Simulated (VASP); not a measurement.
# Lattice of PbAu2 across functionals and dispersion corrections, part 3 of 3

How close do the usual functionals, with and without dispersion, come to the cell of PbAu2? The start is a cell from a database of measured crystal structures.

VASP 6.6.1, plane waves and PAW; the level of theory is named at each step.

So far. Step 4 (Relaxation with r2SCAN): It ends at 21.71 Å³/atom, +4.6 % from the start, with -0.03 GPa left. The conventional cell has a = 8.047 Å. Step 5 (Relaxation with r2SCAN + rVV10): It ends at 21.38 Å³/atom, +3.0 % from the start, with -0.01 GPa left. The conventional cell has a = 8.006 Å. Against plain r2SCAN, the dispersion term moves a by -0.5 %.

The database entry behind the starting cell is an old determination (1934), so it need not match the best structure at ambient conditions.

### Step 6. Relaxation with rev-vdW-DF2

This step: rev-vdW-DF2; plane waves and PAW (Pb_d, Au) (VASP 6.6.1).

rev-vdW-DF2 revises the exchange of vdW-DF2 for solids.

Contents of INCAR:

```
SYSTEM = PbAu2
PREC = Accurate
ENCUT = 520
EDIFF = 1E-06
NELM = 100
ISMEAR = -1
SIGMA = 0.05
LREAL = .FALSE.
ALGO = Normal
GGA = MK
AGGAC = 0
LUSE_VDW = .TRUE.
PARAM1 = 0.1234
PARAM2 = 0.711357
ZAB_VDW = -1.8867
LASPH = .TRUE.
NBANDS = 44
LORBIT = 11
LWAVE = .FALSE.
LCHARG = .FALSE.
KPAR = 4
IBRION = 2
NSW = 60
ISIF = 3
EDIFFG = -0.01
```

Contents of POSCAR:

```
PbAu2
1.0
    0.0000000000      3.9635000000      3.9635000000
    3.9635000000      0.0000000000      3.9635000000
    3.9635000000      3.9635000000      0.0000000000
Pb Au
2 4
Direct
    0.0000000000      0.0000000000      0.0000000000
    0.2500000000      0.2500000000      0.2500000000
    0.6250000000      0.6250000000      0.6250000000
    0.1250000000      0.6250000000      0.6250000000
    0.6250000000      0.6250000000      0.1250000000
    0.6250000000      0.1250000000      0.6250000000
```

Contents of KPOINTS:

```
Automatic mesh
0
Gamma
4 4 4
0 0 0
```

PAW data sets: Pb_d and Au (PBE family, release 64).

On the command line:

```bash
$ mpirun -np 4 vasp_std
```

The program printed:

```text
[banner, memory and clock lines left out]
running    4 mpi-ranks, on    1 nodes
[...]
[... a notice as in an earlier step ...]

 [... a notice as in an earlier step ...]

 LDA part: xc-table for (Slater+PW92), standard interpolation
 POSCAR, INCAR and KPOINTS ok, starting setup
[...]
entering main loop
       N       E                     dE             d eps       ncg     rms          rms(c)
DAV:   1     0.798039447912E+03    0.79804E+03   -0.34224E+04   704   0.185E+03
DAV:   2     0.773296527259E+02   -0.72071E+03   -0.69456E+03   744   0.492E+02
DAV:   3    -0.329901241712E+01   -0.80629E+02   -0.76816E+02   760   0.177E+02
DAV:   4    -0.711064505774E+01   -0.38116E+01   -0.37639E+01   852   0.366E+01
[...]
DAV:  10    -0.581616775850E+01    0.74263E-04   -0.87988E-04   920   0.213E-01    0.239E-02
DAV:  11    -0.581617528803E+01   -0.75295E-05   -0.29969E-05   876   0.432E-02    0.423E-03
DAV:  12    -0.581617550083E+01   -0.21280E-06   -0.15701E-06   488   0.803E-03
[...]
2 F= -.58268108E+01 E0= -.58148393E+01  d E =-.106353E-01
 trial-energy change:   -0.010635  1 .order   -0.026316   -0.298616    0.245985
 step:   0.5051(harm=  0.5483)  dis= 0.00000  next Energy=    -5.889576 (dE=-0.734E-01)
[...]
N       E                     dE             d eps       ncg     rms          rms(c)
DAV:   1    -0.745476323672E+01   -0.16280E+01   -0.34627E+01   764   0.509E+01    0.731E+00
DAV:   2    -0.598010075652E+01    0.14747E+01   -0.45896E+00   760   0.167E+01    0.252E+00
DAV:   3    -0.589623321730E+01    0.83868E-01   -0.29860E-01   840   0.454E+00    0.139E+00
DAV:   4    -0.588816165452E+01    0.80716E-02   -0.72106E-02   972   0.216E+00    0.374E-01
DAV:   5    -0.588882882167E+01   -0.66717E-03   -0.75593E-03   920   0.735E-01    0.219E-01
DAV:   6    -0.588851311909E+01    0.31570E-03   -0.18527E-03   872   0.292E-01    0.201E-02
DAV:   7    -0.588850447598E+01    0.86431E-05   -0.96885E-05   780   0.552E-02    0.151E-02
DAV:   8    -0.588851002667E+01   -0.55507E-05   -0.50787E-06   728   0.122E-02    0.305E-03
DAV:   9    -0.588851033612E+01   -0.30945E-06   -0.33303E-07   372   0.489E-03
   3 F= -.58885103E+01 E0= -.58801359E+01  d E =-.723348E-01
[...]
reached required accuracy - stopping structural energy minimisation
```

It took 3.2 min on 4 MPI ranks of Intel Xeon 6975P-C (Granite Rapids), shared host; peak memory 2.6 GiB; 13 min of CPU time.

Parts of OUTCAR (step 6):

```text
  Total       -0.0220699     -0.0220699     -0.0220699      0.0000000      0.0000000      0.0000000
  in kB       -0.2721183     -0.2721183     -0.2721183      0.0000000      0.0000000      0.0000000
  external PRESSURE =      -0.2721183 kB  Pullay stress =       0.0000000 kB

 POSITION                                       TOTAL-FORCE (eV/Angst)
 -----------------------------------------------------------------------------------
      0.00000      0.00000      0.00000        -0.000000     -0.000000      0.000000
      2.01007      2.01007      2.01007         0.000000      0.000000     -0.000000
      5.02518      5.02518      5.02518         0.000000      0.000000     -0.000000
      5.02518      3.01511      3.01511         0.000000      0.000000     -0.000000
      3.01511      3.01511      5.02518         0.000000      0.000000     -0.000000
      3.01511      5.02518      3.01511         0.000000      0.000000     -0.000000
 -----------------------------------------------------------------------------------
    total drift:                                0.000000      0.000000      0.000000

  FREE ENERGIE OF THE ION-ELECTRON SYSTEM (eV)
  ---------------------------------------------------
  free  energy   TOTEN  =        -5.8885103361 eV

  energy  without entropy=       -5.8717614502  energy(sigma->0) =       -5.88013589

[... 2 parts as in an earlier step ...]

[... 2 further parts left out ...]
[key lines of the parts left out:]
E-fermi :   7.8804
```

It ends at 21.66 Å³/atom, +4.3 % from the start, with -0.03 GPa left. The conventional cell has a = 8.040 Å.

### Step 7. Relaxation with vdW-DF-cx

This step: vdW-DF-cx; plane waves and PAW (Pb_d, Au) (VASP 6.6.1).

vdW-DF-cx takes its exchange from the same plasmon model as its correlation.

INCAR, as its differences from that of step 6:

```diff
@@ -9,8 +9,5 @@
 ALGO = Normal
-GGA = MK
+GGA = CX
 AGGAC = 0
 LUSE_VDW = .TRUE.
-PARAM1 = 0.1234
-PARAM2 = 0.711357
-ZAB_VDW = -1.8867
 LASPH = .TRUE.
```

POSCAR is that of step 6.

KPOINTS is that of step 6.

On the command line:

```bash
$ mpirun -np 4 vasp_std
```

The program printed:

```text
[... set-up lines as in an earlier step ...]
 entering main loop
       N       E                     dE             d eps       ncg     rms          rms(c)
DAV:   1     0.798196019444E+03    0.79820E+03   -0.34199E+04   704   0.185E+03
DAV:   2     0.780322115778E+02   -0.72016E+03   -0.69407E+03   744   0.492E+02
DAV:   3    -0.251215624095E+01   -0.80544E+02   -0.76720E+02   760   0.177E+02
DAV:   4    -0.633964767812E+01   -0.38275E+01   -0.37783E+01   852   0.365E+01
[...]
DAV:  10    -0.495440891937E+01    0.99442E-04   -0.10205E-03   932   0.237E-01    0.252E-02
DAV:  11    -0.495441764044E+01   -0.87211E-05   -0.33478E-05   900   0.432E-02    0.448E-03
DAV:  12    -0.495441781687E+01   -0.17643E-06   -0.16494E-06   500   0.815E-03
   1 F= -.49544178E+01 E0= -.49490738E+01  d E =-.495442E+01
[...]
N       E                     dE             d eps       ncg     rms          rms(c)
DAV:   1    -0.608786293056E+01   -0.11334E+01   -0.26949E+01   764   0.481E+01    0.651E+00
[...]
DAV:   8    -0.495350211247E+01    0.36243E-06   -0.33490E-06   620   0.155E-02
   2 F= -.49535021E+01 E0= -.49460101E+01  d E =0.915704E-03
 trial-energy change:    0.000916  1 .order   -0.000448   -0.054202    0.053307
 step:   0.4852(harm=  0.5042)  dis= 0.00000  next Energy=    -4.967410 (dE=-0.130E-01)
[...]
N       E                     dE             d eps       ncg     rms          rms(c)
DAV:   1    -0.527362071885E+01   -0.32012E+00   -0.69689E+00   764   0.234E+01    0.324E+00
DAV:   2    -0.498649067688E+01    0.28713E+00   -0.84598E-01   768   0.728E+00    0.120E+00
DAV:   3    -0.496897066790E+01    0.17520E-01   -0.61090E-02   840   0.207E+00    0.708E-01
DAV:   4    -0.496734289278E+01    0.16278E-02   -0.14297E-02   980   0.998E-01    0.161E-01
DAV:   5    -0.496745613258E+01   -0.11324E-03   -0.18709E-03   940   0.361E-01    0.113E-01
DAV:   6    -0.496737429137E+01    0.81841E-04   -0.45503E-04   860   0.137E-01    0.787E-03
DAV:   7    -0.496737421374E+01    0.77631E-07   -0.21625E-05   788   0.271E-02    0.614E-03
DAV:   8    -0.496737513855E+01   -0.92480E-06   -0.83163E-07   464   0.643E-03
   3 F= -.49673751E+01 E0= -.49611431E+01  d E =-.129573E-01
[...]
reached required accuracy - stopping structural energy minimisation
```

It took 2.8 min on 4 MPI ranks; peak memory 2.6 GiB; 11 min of CPU time.

From OUTCAR (step 7):

```text
  Total       -0.0051159     -0.0051159     -0.0051159      0.0000000     -0.0000000      0.0000000
  in kB       -0.0646796     -0.0646796     -0.0646796      0.0000000     -0.0000000      0.0000000
  external PRESSURE =      -0.0646796 kB  Pullay stress =       0.0000000 kB

 POSITION                                       TOTAL-FORCE (eV/Angst)
 -----------------------------------------------------------------------------------
      0.00000      0.00000      0.00000         0.000000      0.000000     -0.000000
      1.99334      1.99334      1.99334        -0.000000     -0.000000      0.000000
      4.98335      4.98335      4.98335        -0.000000     -0.000000      0.000000
      4.98335      2.99001      2.99001        -0.000000     -0.000000      0.000000
      2.99001      2.99001      4.98335        -0.000000     -0.000000      0.000000
      2.99001      4.98335      2.99001        -0.000000     -0.000000      0.000000
 -----------------------------------------------------------------------------------
    total drift:                                0.000000      0.000000      0.000000

  FREE ENERGIE OF THE ION-ELECTRON SYSTEM (eV)
  ---------------------------------------------------
  free  energy   TOTEN  =        -4.9673751385 eV

  energy  without entropy=       -4.9549109911  energy(sigma->0) =       -4.96114306

[... 2 parts as in an earlier step ...]

[... 2 further parts left out ...]
[key lines of the parts left out:]
E-fermi :   8.2131
```

It ends at 21.12 Å³/atom, +1.8 % from the start, with -0.01 GPa left. The conventional cell has a = 7.973 Å.

### Step 8. The cells as a table

This step: relaxed cells at several levels; plane waves and PAW (VASP 6.6.1).

Derived from the runs above.

Lengths are those of the conventional cell; cost is the wall time of each run, as given at its step, times its ranks, without the set-up around it. Results by level, by row:

| level | volume (Å³/atom) | change from the start (%) | a (Å) | cost (core minutes) |
| --- | --- | --- | --- | --- |
| LDA | 20.47 | -1.4 | 7.89 | 1.01 |
| PBEsol | 20.94 | 0.9 | 7.95 | 1.29 |
| r2SCAN | 21.71 | 4.6 | 8.047 | 4.73 |
| r2SCAN + rVV10 | 21.38 | 3 | 8.006 | 16.1 |
| rev-vdW-DF2 | 21.66 | 4.3 | 8.04 | 12.7 |
| vdW-DF-cx | 21.12 | 1.8 | 7.973 | 11.1 |

### Step 9. Results

| Property | Result |
| --- | --- |
| volume, LDA | 20.47 Å³/atom |
| volume, PBEsol | 20.94 Å³/atom |
| volume, r2SCAN | 21.71 Å³/atom |
| volume, r2SCAN + rVV10 | 21.38 Å³/atom |
| volume, rev-vdW-DF2 | 21.66 Å³/atom |
| volume, vdW-DF-cx | 21.12 Å³/atom |

For PbAu2 the levels give volumes between 20.47 Å³/atom (LDA) and 21.71 Å³/atom (r2SCAN), a spread of 6.1 %, while the cost of the finished runs spans a factor of 16. Within 1 % of experiment on every length: LDA, PBEsol and vdW-DF-cx. The nearest, LDA, is among the cheap ones. Thermal and zero-point expansion, often some tenths of a per cent in length, bear on this order: with the measured lengths lowered by an assumed 0.4 % the nearest is still LDA. The costs hold the number of ionic steps as well as the price of the functional. Adding rVV10 to r2SCAN changes the volume by -1.5 % (a by -0.5 %). Within 0.02 Å all end in space group Fd-3m; the runs can't lower the symmetry of the start. Spin-orbit coupling is left out. Each is a single relaxation on the plane waves of the start cell, so larger changes of volume carry a basis-set error that was not tested here.

Comparison with the measured values:

| quantity | measured | LDA | PBEsol | r2SCAN | r2SCAN + rVV10 | rev-vdW-DF2 | vdW-DF-cx |
| --- | --- | --- | --- | --- | --- | --- | --- |
| lattice constant a (Å) | 7.9141 | 7.890 (-0.3 %) | 7.950 (+0.5 %) | 8.047 (+1.7 %) | 8.006 (+1.2 %) | 8.040 (+1.6 %) | 7.973 (+0.7 %) |

Measured values from arxiv:2205.07094 (2022).

**Verdict.** For the lattice constant a, of the levels listed nearest comes LDA (-0.3 %, good agreement) and farthest r2SCAN (+1.7 %, a clear miss). The grades are ours: good and fair within 0.7 and 1.5 % for the lattice constant a. Zero-point motion and thermal expansion (measured at up to 300 K) are not in the computed lattice constants.

[Lines on the potential files, build, host, timing and source positions are cut from VASP's logs without a mark.]

[Logs are printed without paths, hosts, clocks, repeated set-up lines and the standing remarks that a program may print on its own settings, such as how far it seeks lower states.]

[Hosts, paths, dates, database ids (printed as entryN), source tags and the programs' standing remarks are cut or masked in the printed files.]

[A measured line is paired with the nearest computed mode of its activity, which favours agreement.]

[In band tables of VASP the shares of atoms and orbitals are scaled to a sum of 1 inside the atoms' spheres.]
